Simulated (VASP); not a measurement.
# VMo (Cmmm) in VASP: notebook

The runs below take VMo through single point, with PBEsol.

Program: VASP 6.6.1. These are calculated values, not measurements. Logs are shortened: lines on timing, memory, paths and dates and some standing lists are left out, and cuts for length are marked.

**1. The cell of the first run**

It takes space group Cmmm (No. 65, orthorhombic). The conventional cell has a = 3.075 Å, b = 4.448 Å, c = 4.229 Å, α = 90.00°, β = 90.00°, γ = 90.00°. Within 3.4 Å of V (site symmetry mmm) lie 8 Mo at 2.61 to 3.07 Å and 6 V at 2.70 to 3.07 Å. Within 3.4 Å of Mo (site symmetry mmm) lie 8 V at 2.61 to 3.07 Å and 6 Mo at 2.70 to 3.07 Å.

**2. Single point, PBEsol**

Contents of INCAR:

```
SYSTEM = VMo
PREC     = Accurate       ! precision mode
ENCUT    = 520            ! plane-wave cutoff, eV
EDIFF    = 1E-7           ! SCF threshold, eV
ISMEAR   = -1             ! smearing method
SIGMA    = 0.1            ! smearing width, eV
LREAL    = .False.        ! projectors in reciprocal space
LASPH    = .True.         ! aspherical terms in the spheres
NELM     = 100            ! most SCF steps
ALGO     = Normal         ! electronic algorithm
ISIF     = 2              ! what is computed and relaxed
LWAVE    = .False.        ! write WAVECAR
LCHARG   = .False.        ! write CHGCAR
GGA      = PS             ! functional
NBANDS   = 35             ! bands
```

Contents of KPOINTS:

```
regular mesh
0
Gamma
  7 4 4
  0 0 0
```

Contents of POSCAR:

```
VMo
1.0
    1.5372780000     -2.2240280000      0.0000000000
    3.0745560000      4.4480560000      0.0000000000
    0.0000000000      0.0000000000      4.2290130000
V Mo
2 2
Direct
    0.5000000000      0.2500000000      0.5000000000
    0.5000000000      0.7500000000      0.5000000000
    0.0000000000      0.0000000000      0.0000000000
    0.0000000000      0.5000000000      0.0000000000
```

Potentials or basis: VASP PAW PBE potentials, release 64 (V_sv, Mo_sv).

Launch:

```sh
$ cat potpaw_PBE.64/V_sv/POTCAR potpaw_PBE.64/Mo_sv/POTCAR > POTCAR
$ mpirun -np 1 vasp_std > vasp.out
```

OUTCAR:

```text
SYSTEM = VMo
   PREC = Accurate
   ENCUT = 520
   EDIFF = 1E-7
   ISMEAR = -1
   LREAL = .False.
   LASPH = .True.
   NELM = 100
   ISIF = 2
   GGA = PS

 ion  position               nearest neighbor table
   1  0.500  0.250  0.500-   4 2.61   4 2.61   3 2.61   3 2.61   2 2.70   2 2.70   3 3.07   4 3.07
                             3 3.07   4 3.07
   2  0.500  0.750  0.500-   3 2.61   3 2.61   4 2.61   4 2.61   1 2.70   1 2.70   3 3.07   4 3.07
                             3 3.07   4 3.07
   3  0.000  0.000  0.000-   1 2.61   1 2.61   2 2.61   2 2.61   4 2.70   4 2.70   1 3.07   2 3.07
                             1 3.07   2 3.07   4 3.07   4 3.07
   4  0.000  0.500  0.000-   2 2.61   2 2.61   1 2.61   1 2.61   3 2.70   3 2.70   1 3.07   2 3.07
                             1 3.07   2 3.07   3 3.07   3 3.07

  LATTYP: Found a simple monoclinic cell.
 ALAT       =     2.7036131739
 B/A-ratio  =     1.5642078685
 C/A-ratio  =     1.8937950320
 COS(beta)  =    -0.1548371427

  Lattice vectors:

 A1 = (   1.5372780000,  -2.2240280000,   0.0000000000)
 A2 = (   0.0000000000,   0.0000000000,   4.2290130000)
 A3 = (  -4.6118340000,  -2.2240280000,   0.0000000000)

Analysis of symmetry for initial positions (statically):
=====================================================================
 Subroutine PRICEL returns following result:

  LATTYP: Found a base centered orthorhombic cell.
 ALAT       =     3.0745560000
 B/A-ratio  =     1.4467311703
 C/A-ratio  =     1.3754873874

  Lattice vectors:

 A1 = (   1.5372780000,  -2.2240280000,   0.0000000000)
 A2 = (   1.5372780000,   2.2240280000,   0.0000000000)
 A3 = (   0.0000000000,   0.0000000000,   4.2290130000)

   2 primitive cells build up your supercell.

 Routine SETGRP: Setting up the symmetry group for a
 simple monoclinic supercell.

 Subroutine GETGRP returns: Found  4 space group operations
 (whereof  4 operations were pure point group operations)
 out of a pool of  4 trial point group operations.

The static configuration has the point symmetry C_2h.

Analysis of symmetry for dynamics (positions and initial velocities):
=====================================================================
 Subroutine PRICEL returns following result:

  LATTYP: Found a base centered orthorhombic cell.
 ALAT       =     3.0745560000
 B/A-ratio  =     1.4467311703
 C/A-ratio  =     1.3754873874

  Lattice vectors:

 A1 = (   1.5372780000,  -2.2240280000,   0.0000000000)
 A2 = (   1.5372780000,   2.2240280000,   0.0000000000)
 A3 = (   0.0000000000,   0.0000000000,   4.2290130000)

   2 primitive cells build up your supercell.

 Routine SETGRP: Setting up the symmetry group for a
 simple monoclinic supercell.

 Subroutine GETGRP returns: Found  4 space group operations
 (whereof  4 operations were pure point group operations)
 out of a pool of  4 trial point group operations.

The dynamic configuration has the point symmetry C_2h.

 Subroutine INISYM returns: Found  4 space group operations
 (whereof  4 operations are pure point group operations),
 and found     2 'primitive' translations

----------------------------------------------------------------------------------------

                                     Primitive cell

  volume of cell :      28.9176

  direct lattice vectors                    reciprocal lattice vectors
     1.537278000 -2.224028000  0.000000000     0.325250215 -0.224817313  0.000000000
     1.537278000  2.224028000  0.000000000     0.325250215  0.224817313  0.000000000
     0.000000000  0.000000000  4.229013000     0.000000000  0.000000000  0.236461794

  length of vectors
     2.703613174  2.703613174  4.229013000     0.395386554  0.395386554  0.236461794

  position of ions in fractional coordinates (direct lattice)
     0.500000000  0.500000000  0.500000000
     0.000000000  0.000000000  0.000000000

  ion indices of the primitive-cell ions
   primitive index   ion index
                 1           1
                 2           3

----------------------------------------------------------------------------------------

 KPOINTS: regular mesh

Automatic generation of k-mesh.
 Grid dimensions read from file:
 generate k-points for:    7    4    4

 Generating k-lattice:

  Cartesian coordinates                     Fractional coordinates (reciprocal lattice)
     0.046464316 -0.032116759  0.000000000     0.142857143  0.000000000  0.000000000
     0.040656277  0.028102164  0.000000000     0.000000000  0.250000000  0.000000000
     0.000000000  0.000000000  0.059115448     0.000000000  0.000000000  0.250000000

  Length of vectors
     0.056483793  0.049423319  0.059115448

  Shift w.r.t. Gamma in fractional coordinates (k-lattice)
     0.000000000  0.000000000  0.000000000

 Subroutine IBZKPT returns following result:
 ===========================================

 Found     45 irreducible k-points:

 Following reciprocal coordinates:
            Coordinates               Weight
  0.000000  0.000000  0.000000      1.000000
  0.142857 -0.000000  0.000000      2.000000
  0.285714 -0.000000  0.000000      2.000000
  0.428571 -0.000000  0.000000      2.000000
  0.000000  0.250000  0.000000      2.000000
  0.142857  0.250000  0.000000      2.000000
[... 16 lines left out ...]
  0.428571  0.250000  0.250000      4.000000
 -0.428571  0.250000  0.250000      4.000000
 [... further k-points ...]
   k-points           NKPTS =     45   k-points in BZ     NKDIM =     45   number of bands    NBANDS=     35
   number of dos      NEDOS =    301   number of ions     NIONS =      4
   total plane-waves  NPLWV =  25600
   dimension x,y,z NGX =    20 NGY =   40 NGZ =   32
   dimension x,y,z NGXF=    40 NGYF=   80 NGZF=   64
   ions per type =               2   2
   NGX,Y,Z   is equivalent  to a cutoff of  12.30, 12.30, 12.58 a.u.
   NGXF,Y,Z  is equivalent  to a cutoff of  24.60, 24.60, 25.16 a.u.
 SYSTEM =  VMo
   PREC   = accura    normal or accurate (medium, high low for compatibility)
   ISTART =      0    job   : 0-new  1-cont  2-samecut
   ICHARG =      2    charge: 1-file 2-atom 10-const
   ISPIN  =      1    spin polarized calculation?
   LNONCOLLINEAR =      F non collinear calculations
   LSORBIT =      F    spin-orbit coupling
   LASPH  =      T    aspherical Exc in radial PAW
   ENCUT  =  520.0 eV  38.22 Ry    6.18 a.u.   5.03 10.05  7.86*2*pi/ulx,y,z
   NELM   =    100;   NELMIN=  2; NELMDL= -5     # of ELM steps
   EDIFF  = 0.1E-06   stopping-criterion for ELM
   LREAL  =      F    real-space projection
   EDIFFG = 0.1E-05   stopping-criterion for IOM
   NSW    =      0    number of steps for IOM
   IBRION =     -1    ionic relax: 0-MD 1-quasi-New 2-CG
   NFREE  =      0    steps in history (QN), initial steepest desc. (CG)
   ISIF   =      2    stress and relaxation
   ISYM   =      2    0-nonsym 1-usesym 2-fastsym
   POTIM  = 0.5000    time-step for ionic-motion
   TEBEG  =    0.0;   TEEND  =   0.0 temperature during run
   PSTRESS=    0.0 pullay stress
   NELECT =      54.0000    total number of electrons
   NUPDOWN=      -1.0000    fix difference up-down
   EMIN   =  10.00;   EMAX   =-10.00  energy-range for DOS
   EFERMI =   0.00;   METHOD = LEGACY
   ISMEAR =    -1;   SIGMA  =   0.10  broadening in eV -4-tet -1-fermi 0-gaus
   EFERMI_NEDOS =   21; number of points for ismear=-14 and -15
   IALGO  =     38    algorithm
   IMIX   =      4    mixing-type and parameters
     AMIX     =   0.40;   BMIX     =  1.00
     AMIX_MAG =   1.60;   BMIX_MAG =  1.00
  volume/ion in A,a.u.               =      14.46        97.57
  Fermi-wavevector in a.u.,A,eV,Ry     =   1.600082  3.023716 34.834477  2.560262
  Thomas-Fermi vector in A             =   2.697274
   LORBIT       =      0    0 simple, 1 ext, 2 COOP (PROOUT), +10 PAW based schemes
   GGA     = PS    functional components
   LHFCALC =     F    Hartree Fock is set to
   AEXX    =    0.0000 exact exchange contribution
   IVDW    =     0    specifies the selected vdW correction
   LEPSILON=     F    determine dielectric tensor
   LRPA    =     F    only Hartree local field effects (RPA)
 non-spin polarized calculation
  energy-cutoff  :      520.00
  volume of cell :       57.84
 maximum number of plane-waves:      1574
   NGX = 11   NGY = 21   NGZ = 15

 number of electron      53.9999985 magnetization

 Free energy of the ion-electron system (eV)
  ---------------------------------------------------
  ext. energy  EPLUGINS =         0.00000000
  ---------------------------------------------------
  free energy    TOTEN  =       -43.24877322 eV

  energy without entropy =      -43.13600046  energy(sigma->0) =      -43.19238684

 E-fermi :  11.0506     XC(G=0): -13.3379

 val. band max:       11.0492361620   @ k =   0.4286  -0.0000   0.2500
 cond. band min:      11.0518176075   @ k =   0.1429   0.2500   0.0000
 fundamental gap:      0.0025814455
 Fermi energy:        11.0506158146

 k-point     1 :       0.0000    0.0000    0.0000
  band No.  band energies     occupation
      1     -52.6040      2.00000
      2     -52.5339      2.00000
      3     -49.4329      2.00000
      4     -49.2844      2.00000
      5     -26.7592      2.00000
      6     -26.6866      2.00000
[... 27 lines left out ...]
     34      13.3859      0.00000
     35      13.4796      0.00000

 k-point     2 :       0.1429   -0.0000    0.0000
  band No.  band energies     occupation
      1     -52.5909      2.00000
      2     -52.5265      2.00000
      3     -49.4054      2.00000
      4     -49.2652      2.00000
      5     -26.7399      2.00000
      6     -26.6558      2.00000
[... 27 lines left out ...]
     34      13.5029      0.00000
     35      13.6159      0.00000

 k-point     3 :       0.2857   -0.0000    0.0000
  band No.  band energies     occupation
      1     -52.5613      2.00000
      2     -52.5098      2.00000
      3     -49.3428      2.00000
      4     -49.2217      2.00000
      5     -26.7127      2.00000
      6     -26.5869      2.00000
[... 27 lines left out ...]
     34      13.7401      0.00000
     35      13.7582      0.00000
[... 723 lines left out ...]
 k-point    23 :       0.4286    0.2500    0.2500
  band No.  band energies     occupation
      1     -52.5289      2.00000
      2     -52.5034      2.00000
      3     -49.2726      2.00000
      4     -49.2079      2.00000
      5     -26.7516      2.00000
      6     -26.7116      2.00000
[... 27 lines left out ...]
     34      14.2317      0.00000
     35      14.8059      0.00000

 k-point    24 :      -0.4286    0.2500    0.2500
  band No.  band energies     occupation
      1     -52.5331      2.00000
      2     -52.4992      2.00000
      3     -49.2810      2.00000
      4     -49.1994      2.00000
      5     -26.7273      2.00000
      6     -26.7084      2.00000
[... 27 lines left out ...]
     34      14.2039      0.00000
     35      14.5394      0.00000

 [... further k-points ...]

------------------------ aborting loop because EDIFF is reached ----------------------------------------

  FORCE on cell =-STRESS in cart. coord.  units (eV):
  Direction    XX          YY          ZZ          XY          YZ          ZX
  --------------------------------------------------------------------------------------
  -------------------------------------------------------------------------------------
  Total       -1.9910681     -2.0539915     -1.3750073      0.1016463      0.0000000      0.0000000
  in kB      -55.1575569    -56.9006913    -38.0911341      2.8158564      0.0000000      0.0000000
  external PRESSURE =     -50.0497941 kB  Pullay stress =       0.0000000 kB

 VOLUME and BASIS-vectors are now :
 -----------------------------------------------------------------------------
  energy-cutoff  :      520.00
  volume of cell :       57.84
      direct lattice vectors                 reciprocal lattice vectors
     1.537278000 -2.224028000  0.000000000     0.325250215 -0.224817313  0.000000000
     3.074556000  4.448056000  0.000000000     0.162625107  0.112408657  0.000000000
     0.000000000  0.000000000  4.229013000     0.000000000  0.000000000  0.236461794

 POSITION                                       TOTAL-FORCE (eV/Angst)
 -----------------------------------------------------------------------------------
      1.53728      0.00000      2.11451        -0.000000      0.000000      0.000000
      3.07456      2.22403      2.11451        -0.000000      0.000000      0.000000
      0.00000      0.00000      0.00000        -0.000000      0.000000      0.000000
      1.53728      2.22403      0.00000         0.000000      0.000000      0.000000
 -----------------------------------------------------------------------------------
    total drift:                                0.000000      0.000000      0.000000

  FREE ENERGIE OF THE ION-ELECTRON SYSTEM (eV)
  ---------------------------------------------------
  free  energy   TOTEN  =       -43.2487732198 eV

  energy  without entropy=      -43.1360004565  energy(sigma->0) =      -43.19238684
```

Run time: 74 s. Hardware: 1 thread of Intel Xeon (Emerald Rapids), shared host; peak memory 0.22 GiB.

What came out:

- Free energy: -43.2488 eV
- Pressure: -5.0 GPa
- Band gap on the k mesh: zero (bands 27 and 28 overlap by 2.06 eV)

Stress tensor (GPa, compression positive):
```
-5.52  0.28  0.00
 0.28 -5.69  0.00
 0.00  0.00 -3.81
```

Caveat: the k points lie up to 0.37 Å⁻¹ apart, too coarse for converged energies and pressures of a metal; the PAW data sets were made with another functional, which shifts forces and pressure a little.

**3. Single point, PBEsol, collinear spin, ferromagnetic start**

Contents of INCAR:

```
PREC     = Accurate       # precision mode
ENCUT    = 520            # plane-wave cutoff, eV
EDIFF    = 1E-6           # SCF threshold, eV
ISMEAR   = -1             # smearing method
SIGMA    = 0.1            # smearing width, eV
LREAL    = F              # projectors in reciprocal space
LASPH    = T              # aspherical terms in the spheres
NELM     = 150            # most SCF steps
ALGO     = Normal         # electronic algorithm
ISIF     = 2              # what is computed and relaxed
LWAVE    = F              # write WAVECAR
LCHARG   = T              # write CHGCAR
ISPIN    = 2              # spin polarisation
MAGMOM   = 1.5 1.5 0 0    # initial moments
LORBIT   = 11             # projections on sites
LMAXMIX  = 4              # l up to which the mixer works
GGA      = PS             # functional
LELF     = T              # ELF
LVHAR    = T            
NBANDS   = 39             # bands
```

Contents of KPOINTS:

```
regular mesh
0
Gamma
  7 4 4
```

POSCAR is that of step 2.

Potentials or basis: VASP PAW PBE potentials, release 64 (V_sv, Mo_sv).

Launch:

```sh
$ cat potpaw_PBE.64/V_sv/POTCAR potpaw_PBE.64/Mo_sv/POTCAR > POTCAR
$ mpirun -np 1 vasp_std > vasp.out
```

OUTCAR:

```text
PREC = Accurate
   ENCUT = 520
   EDIFF = 1E-6
   ISMEAR = -1
   LREAL = F
   LASPH = T
   NELM = 150
   ISIF = 2
   ISPIN = 2
   LORBIT = 11
   GGA = PS

 ion  position               nearest neighbor table
   1  0.500  0.250  0.500-   4 2.61   4 2.61   3 2.61   3 2.61   2 2.70   2 2.70   3 3.07   4 3.07
                             3 3.07   4 3.07
   2  0.500  0.750  0.500-   3 2.61   3 2.61   4 2.61   4 2.61   1 2.70   1 2.70   3 3.07   4 3.07
                             3 3.07   4 3.07
   3  0.000  0.000  0.000-   1 2.61   1 2.61   2 2.61   2 2.61   4 2.70   4 2.70   1 3.07   2 3.07
                             1 3.07   2 3.07   4 3.07   4 3.07
[... 2287 lines left out ...]
     3.074556000  4.448056000  0.000000000     0.162625107  0.112408657  0.000000000
     0.000000000  0.000000000  4.229013000     0.000000000  0.000000000  0.236461794

 POSITION                                       TOTAL-FORCE (eV/Angst)
 -----------------------------------------------------------------------------------
      1.53728      0.00000      2.11451         0.000000      0.000000      0.000000
      3.07456      2.22403      2.11451        -0.000000      0.000000     -0.000000
      0.00000      0.00000      0.00000         0.000000      0.000000     -0.000000
      1.53728      2.22403      0.00000         0.000000     -0.000000     -0.000000
 -----------------------------------------------------------------------------------
    total drift:                                0.000000      0.000000      0.000000

  FREE ENERGIE OF THE ION-ELECTRON SYSTEM (eV)
  ---------------------------------------------------
  free  energy   TOTEN  =       -43.2487736083 eV

  energy  without entropy=      -43.1360040992  energy(sigma->0) =      -43.19238885

 total charge

# of ion       s       p       d       tot
------------------------------------------
    1        2.326   6.233   3.065  11.624
    2        2.326   6.233   3.065  11.624
    3        2.404   6.191   4.008  12.604
    4        2.404   6.191   4.008  12.604
--------------------------------------------------
tot          9.462  24.848  14.145  48.455

 magnetization (x)

# of ion       s       p       d       tot
------------------------------------------
    1        0.000  -0.000   0.000   0.000
    2        0.000  -0.000   0.000   0.000
    3       -0.000  -0.000  -0.000  -0.000
    4       -0.000  -0.000  -0.000  -0.000
--------------------------------------------------
tot          0.000  -0.000   0.000   0.000
```

OSZICAR:

```text
N       E                     dE             d eps       ncg     rms          rms(c)
DAV:   1     0.730443134579E+03    0.73044E+03   -0.30619E+04  7020   0.153E+03
DAV:   2    -0.179203837192E+02   -0.74836E+03   -0.72334E+03  7391   0.517E+02
DAV:   3    -0.473135385216E+02   -0.29393E+02   -0.28121E+02  8373   0.114E+02
DAV:   4    -0.478436095676E+02   -0.53007E+00   -0.52609E+00  7537   0.145E+01
DAV:   5    -0.478491532609E+02   -0.55437E-02   -0.55413E-02  7840   0.164E+00    0.364E+01
DAV:   6    -0.489031264720E+02   -0.10540E+01   -0.49714E+01  7828   0.478E+01    0.238E+01
DAV:   7    -0.455313242360E+02    0.33718E+01   -0.61509E+01  8581   0.389E+01    0.140E+01
DAV:   8    -0.433218468582E+02    0.22095E+01   -0.73708E+00  8125   0.165E+01    0.395E+00
DAV:   9    -0.432764619239E+02    0.45385E-01   -0.18048E-01  7603   0.232E+00    0.205E+00
DAV:  10    -0.432536569806E+02    0.22805E-01   -0.37204E-02  7678   0.112E+00    0.126E+00
DAV:  11    -0.432490543754E+02    0.46026E-02   -0.77937E-03  7880   0.521E-01    0.268E-01
DAV:  12    -0.432487788267E+02    0.27555E-03   -0.14170E-03  8812   0.189E-01    0.835E-02
DAV:  13    -0.432487819867E+02   -0.31600E-05   -0.74592E-05  7299   0.708E-02    0.393E-02
DAV:  14    -0.432487742570E+02    0.77298E-05   -0.21346E-05  7844   0.310E-02    0.102E-02
DAV:  15    -0.432487736083E+02    0.64866E-06   -0.20718E-06  5530   0.825E-03
   1 F= -.43248774E+02 E0= -.43192389E+02  d E =-.112770E+00  mag=     0.0000
```

stdout:

```text
POSCAR found type information on POSCAR V Mo
 POSCAR found :  2 types and       4 ions
 scaLAPACK will be used
 -----------------------------------------------------------------------------
|                                                                             |
|                                                                             |
|     You enforced a specific xc type in the INCAR file but a different       |
|     I HOPE YOU KNOW WHAT YOU ARE DOING!                                     |
|                                                                             |
 -----------------------------------------------------------------------------

 LDA part: xc-table for (Slater+PW92), standard interpolation
 POSCAR, INCAR and KPOINTS ok, starting setup
 FFT: planning ... GRIDC
 FFT: planning ... GRID_SOFT
 FFT: planning ... GRID
 WAVECAR not read
 entering main loop
```

Wall time 3 min (1 thread of Intel Xeon (Emerald Rapids), shared host); peak memory 0.28 GiB.

What came out:

* Free energy: -43.2488 eV
* Pressure: -5.1 GPa
* Band gap on the k mesh: zero (filled and empty bands overlap)
* Net moment: 0.00 μB per cell
* Valence electrons inside the program's atomic spheres: V 11.62; Mo 12.60

Caveat: the k points lie up to 0.37 Å⁻¹ apart, too coarse for converged energies and pressures of a metal; the moments typed at the start vanished in this run; the PAW data sets were made with another functional, which shifts forces and pressure a little.

(Continued in part 2 of 2.)
